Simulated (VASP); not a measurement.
# CsGeBr3 (CsGeBr3 (R3m)) (R3m) in VASP: relaxation of cell and atoms with LDA

Aim: the relaxation of cell and atoms of CsGeBr3 (CsGeBr3 (R3m)) with LDA.

All numbers are computed with VASP 6.6.1; they aren't measurements. Logs are shortened: lines on timing, memory, paths and dates and some standing lists are left out, and cuts for length are marked.

## 1. The cell of the first run

It takes space group R3m (No. 160, trigonal). The conventional cell has a = 7.939 Å, b = 7.939 Å, c = 10.005 Å, α = 90.00°, β = 90.00°, γ = 120.00°. Within 5.2 Å of Cs (site symmetry 3m) lie 12 Br at 3.97 to 4.09 Å and 7 Ge at 4.76 to 4.97 Å. Ge (site symmetry 3m) has 6 Br at 2.55 to 3.14 Å within 3.4 Å. Within 3.4 Å of Br (site symmetry m) lie 2 Ge at 2.55 to 3.14 Å.

## 2. Relaxation of cell and atoms, LDA

Contents of INCAR:

```
  PREC = Accurate
  ENCUT = 600
  EDIFF = 1E-7
  ISMEAR = -1
  SIGMA = 0.01
  LREAL = F
  LASPH = T
  NELM = 80
  ALGO = Normal
  ISIF = 3
  LWAVE = F
  LCHARG = F
  GGA = CA
  IBRION = 2
  NSW = 80
  EDIFFG = -0.01
```

Contents of KPOINTS:

```
Automatic mesh
0
Gamma
  5 5 5
```

Contents of POSCAR:

```
CsGeBr3
1.0
    3.9692828000      2.2916665000      3.3349688000
   -3.9692828000      2.2916665000      3.3349688000
    0.0000000000     -4.5833330000      3.3349688000
Cs Ge Br
1 1 3
Direct
    0.0013040400      0.0013040400      0.0013040400
    0.4770829100      0.4770829100      0.4770829100
    0.0286681300      0.5054724600      0.5054724600
    0.5054724600      0.5054724600      0.0286681300
    0.5054724600      0.0286681300      0.5054724600
```

Potentials or basis: VASP PAW LDA potentials, release 64 (Cs_sv, Ge_d, Br).

Run with:

```
cat potpaw_LDA.64/Cs_sv/POTCAR potpaw_LDA.64/Ge_d/POTCAR potpaw_LDA.64/Br/POTCAR > POTCAR
mpirun -np 1 vasp_std > vasp.out
```

OUTCAR:

```text
PREC = Accurate
   ENCUT = 600
   EDIFF = 1E-7
   ISMEAR = -1
   LREAL = F
   LASPH = T
   NELM = 80
   ISIF = 3
   GGA = CA
   IBRION = 2
   NSW = 80
   EDIFFG = -0.01

 ion  position               nearest neighbor table
   1  0.001  0.001  0.001-
   2  0.477  0.477  0.477-   3 2.55   5 2.55   4 2.55
   3  0.029  0.505  0.505-   2 2.55
   4  0.505  0.505  0.029-   2 2.55
   5  0.505  0.029  0.505-   2 2.55

  LATTYP: Found a trigonal (rhomboedric) cell.
 ALAT       =     5.6682411986
 COS(alpha) =     0.0192519844

  Lattice vectors:

 A1 = (   3.9692828000,   2.2916665000,   3.3349688000)
 A2 = (  -3.9692828000,   2.2916665000,   3.3349688000)
 A3 = (   0.0000000000,  -4.5833330000,   3.3349688000)

Analysis of symmetry for initial positions (statically):
=====================================================================
 Subroutine PRICEL returns:
 Original cell was already a primitive cell.

 Routine SETGRP: Setting up the symmetry group for a
 trigonal (rhombohedral) supercell.

 Subroutine GETGRP returns: Found  6 space group operations
 (whereof  6 operations were pure point group operations)
 out of a pool of 12 trial point group operations.

The static configuration has the point symmetry C_3v.

Analysis of symmetry for dynamics (positions and initial velocities):
=====================================================================
 Subroutine PRICEL returns:
 Original cell was already a primitive cell.

 Routine SETGRP: Setting up the symmetry group for a
 trigonal (rhombohedral) supercell.

 Subroutine GETGRP returns: Found  6 space group operations
 (whereof  6 operations were pure point group operations)
 out of a pool of 12 trial point group operations.

The dynamic configuration has the point symmetry C_3v.

 Subroutine INISYM returns: Found  6 space group operations
 (whereof  6 operations are pure point group operations),
 and found     1 'primitive' translations

----------------------------------------------------------------------------------------

                                     Primitive cell

  volume of cell :     182.0147

  direct lattice vectors                    reciprocal lattice vectors
     3.969282800  2.291666500  3.334968800     0.125967341  0.072727278  0.099950960
    -3.969282800  2.291666500  3.334968800    -0.125967341  0.072727278  0.099950960
     0.000000000 -4.583333000  3.334968800     0.000000000 -0.145454556  0.099950960

  length of vectors
[... 84 lines left out ...]
   EDIFFG = -.1E-01   stopping-criterion for IOM
   NSW    =     80    number of steps for IOM
   IBRION =      2    ionic relax: 0-MD 1-quasi-New 2-CG
   NFREE  =      1    steps in history (QN), initial steepest desc. (CG)
   ISIF   =      3    stress and relaxation
   ISYM   =      2    0-nonsym 1-usesym 2-fastsym
   POTIM  = 0.5000    time-step for ionic-motion
   TEBEG  =    0.0;   TEEND  =   0.0 temperature during run
   PSTRESS=    0.0 pullay stress
   NELECT =      44.0000    total number of electrons
   NUPDOWN=      -1.0000    fix difference up-down
   EMIN   =  10.00;   EMAX   =-10.00  energy-range for DOS
   EFERMI =   0.00;   METHOD = LEGACY
   ISMEAR =    -1;   SIGMA  =   0.01  broadening in eV -4-tet -1-fermi 0-gaus
   EFERMI_NEDOS =   21; number of points for ismear=-14 and -15
   IALGO  =     38    algorithm
   IMIX   =      4    mixing-type and parameters
     AMIX     =   0.40;   BMIX     =  1.00
     AMIX_MAG =   1.60;   BMIX_MAG =  1.00
  volume/ion in A,a.u.               =      36.40       245.66
  Fermi-wavevector in a.u.,A,eV,Ry     =   1.019820  1.927181 14.150508  1.040033
  Thomas-Fermi vector in A             =   2.153355
   LORBIT       =      0    0 simple, 1 ext, 2 COOP (PROOUT), +10 PAW based schemes
   GGA     = CA    functional components
   LHFCALC =     F    Hartree Fock is set to
   AEXX    =    0.0000 exact exchange contribution
   IVDW    =     0    specifies the selected vdW correction
   LEPSILON=     F    determine dielectric tensor
   LRPA    =     F    only Hartree local field effects (RPA)
 conjugate gradient relaxation of ions
 non-spin polarized calculation
  energy-cutoff  :      600.00
  volume of cell :      182.01
 maximum number of plane-waves:      6092
 NGX is ok and might be reduce to    48
   NGX = 23   NGY = 23   NGZ = 23

--------------------------------------- Ionic step        1  -------------------------------------------

 number of electron      43.9999998 magnetization

 Free energy of the ion-electron system (eV)
  ---------------------------------------------------
  ext. energy  EPLUGINS =         0.00000000
  ---------------------------------------------------
  free energy    TOTEN  =       -18.04958175 eV

  energy without entropy =      -18.04958175  energy(sigma->0) =      -18.04958175

------------------------ aborting loop because EDIFF is reached ----------------------------------------

  FORCE on cell =-STRESS in cart. coord.  units (eV):
  Direction    XX          YY          ZZ          XY          YZ          ZX
  --------------------------------------------------------------------------------------
  -------------------------------------------------------------------------------------
  Total       -2.1635698     -2.1635698     -2.0717454      0.0000000      0.0000000      0.0000000
  in kB      -19.0447385    -19.0447386    -18.2364577      0.0000000      0.0000000      0.0000000
  external PRESSURE =     -18.7753116 kB  Pullay stress =       0.0000000 kB
[... 98 lines left out ...]
  FREE ENERGIE OF THE ION-ELECTRON SYSTEM (eV)
  ---------------------------------------------------
  free  energy   TOTEN  =       -18.1508190460 eV

  energy  without entropy=      -18.1508190460  energy(sigma->0) =      -18.15081905

[... ionic steps 4 to 16 ...]

--------------------------------------- Ionic step       17  -------------------------------------------

 number of electron      44.0000010 magnetization

------------------------ aborting loop because EDIFF is reached ----------------------------------------
[... 73 lines left out ...]
--------------------------------------- Ionic step       19  -------------------------------------------

 number of electron      44.0000012 magnetization

 Free energy of the ion-electron system (eV)
  ---------------------------------------------------
  ext. energy  EPLUGINS =         0.00000000
  ---------------------------------------------------
  free energy    TOTEN  =       -18.27210394 eV

  energy without entropy =      -18.27210394  energy(sigma->0) =      -18.27210394

 E-fermi :   2.0096     XC(G=0):  -9.0022

 val. band max:        1.7153568892   @ k =   0.4000   0.4000   0.4000
 cond. band min:       3.6736224930   @ k =   0.4000   0.4000   0.4000
 fundamental gap:      1.9582656037
 Fermi energy:         2.0095722317

 k-point     1 :       0.0000    0.0000    0.0000
  band No.  band energies     occupation
      1     -22.7812      2.00000
      2     -22.7812      2.00000
      3     -22.7613      2.00000
      4     -22.7613      2.00000
      5     -22.7613      2.00000
      6     -18.8581      2.00000
[... 572 lines left out ...]
  FREE ENERGIE OF THE ION-ELECTRON SYSTEM (eV)
  ---------------------------------------------------
  free  energy   TOTEN  =       -18.2721039439 eV

  energy  without entropy=      -18.2721039439  energy(sigma->0) =      -18.27210394

 reached required accuracy - stopping structural energy minimisation
```

CONTCAR:

```text
CsGeBr3
   1.00000000000000
     3.8016660690624873    2.1948929343691579    3.1060352208030970
    -3.8016660690624873    2.1948929343691579    3.1060352208030970
    -0.0000000000000000   -4.3897858687383158    3.1060352208030970
  Cs              Ge              Br
     1     1     3
Direct
     0.0042758761504743    0.0042758761504743    0.0042758761504743
     0.5039538055437496    0.5039538055437496    0.5039538055437496
     0.0027139026759024    0.5035282078148687    0.5035282078150058
     0.5035282078150058    0.5035282078150058    0.0027139026757652
     0.5035282078148687    0.0027139026759024    0.5035282078150058

  0.00000000E+00  0.00000000E+00  0.00000000E+00
  0.00000000E+00  0.00000000E+00  0.00000000E+00
  0.00000000E+00  0.00000000E+00  0.00000000E+00
  0.00000000E+00  0.00000000E+00  0.00000000E+00
  0.00000000E+00  0.00000000E+00  0.00000000E+00
```

Run time: 9.8 min. Hardware: 1 thread of Intel Xeon 6975P-C (Granite Rapids), shared host; peak memory 0.35 GiB.

What came out:

```
Free energy                            : -18.2721 eV
Relaxed volume                         : 31.10 Å³/atom
Relaxed cell                           : a = 5.378 Å, b = 5.378 Å, c = 5.378 Å, α = 89.98°, β = 89.98°, γ = 89.98°
Space group after relaxing (to 0.05 Å) : Pm-3m (No. 221)
Energy gained by relaxing              : 44.5 meV/atom
Ionic steps                            : 19
Pressure after relaxing                : 0.0 GPa
Largest force after relaxing           : 0.007 eV/Å
Band gap on the k mesh                 : 1.96 eV, direct
```

Forces in eV/Å, atoms in the order of the input:
```
Cs   0.000  0.000 -0.005
Ge   0.000  0.000 -0.001
Br   0.006  0.004  0.002
Br   0.000 -0.007  0.002
Br  -0.006  0.004  0.002
```

Step by step:
| step | energy change (eV) | largest force (eV/Å) | pressure (GPa) | volume (Å³) |
| --- | --- | --- | --- | --- |
| 1 | 0.0000 | 0.1039 | -1.88 | 182.01 |
| 2 | -0.0907 | 0.4962 | -0.62 | 171.01 |
| 3 | -0.1012 | 0.6804 | 0.05 | 166.41 |
| 4 | -0.1495 | 0.4790 | 0.12 | 162.59 |
| 5 | -0.1967 | 0.1695 | 1.13 | 151.46 |
| 6 | -0.1991 | 0.2081 | 0.84 | 153.49 |
| 7 | -0.2134 | 0.0411 | -0.39 | 158.68 |
| 8 | -0.2145 | 0.0704 | -0.16 | 157.53 |
| 9 | -0.2167 | 0.0648 | -0.11 | 157.02 |
| 10 | -0.2199 | 0.0536 | 0.07 | 155.50 |
| 11 | -0.2200 | 0.0520 | 0.11 | 155.28 |
| 12 | -0.2209 | 0.0325 | -0.06 | 156.00 |
| 13 | -0.2209 | 0.0292 | -0.10 | 156.16 |
| 14 | -0.2218 | 0.0223 | -0.04 | 155.72 |
| 15 | -0.2222 | 0.0193 | 0.09 | 155.08 |
| 16 | -0.2222 | 0.0194 | 0.07 | 155.18 |
| 17 | -0.2224 | 0.0125 | -0.03 | 155.72 |
| 18 | -0.2224 | 0.0132 | -0.03 | 155.66 |
| 19 | -0.2225 | 0.0074 | 0.00 | 155.51 |

Final structure:
```xyz
5
Lattice="3.8017 2.1949 3.1060 -3.8017 2.1949 3.1060 0.0000 -4.3898 3.1060" Properties=species:S:1:pos:R:3 pbc="T T T"
Cs    0.0000    0.0000    0.0398
Ge    0.0000    0.0000    4.6959
Br   -1.9039   -1.0992    3.1364
Br    0.0000    2.1985    3.1364
Br    1.9039   -1.0992    3.1364
```

Caveat: spin-orbit coupling is left out, which moves the levels of the heavy elements. A k mesh can miss the band edges.
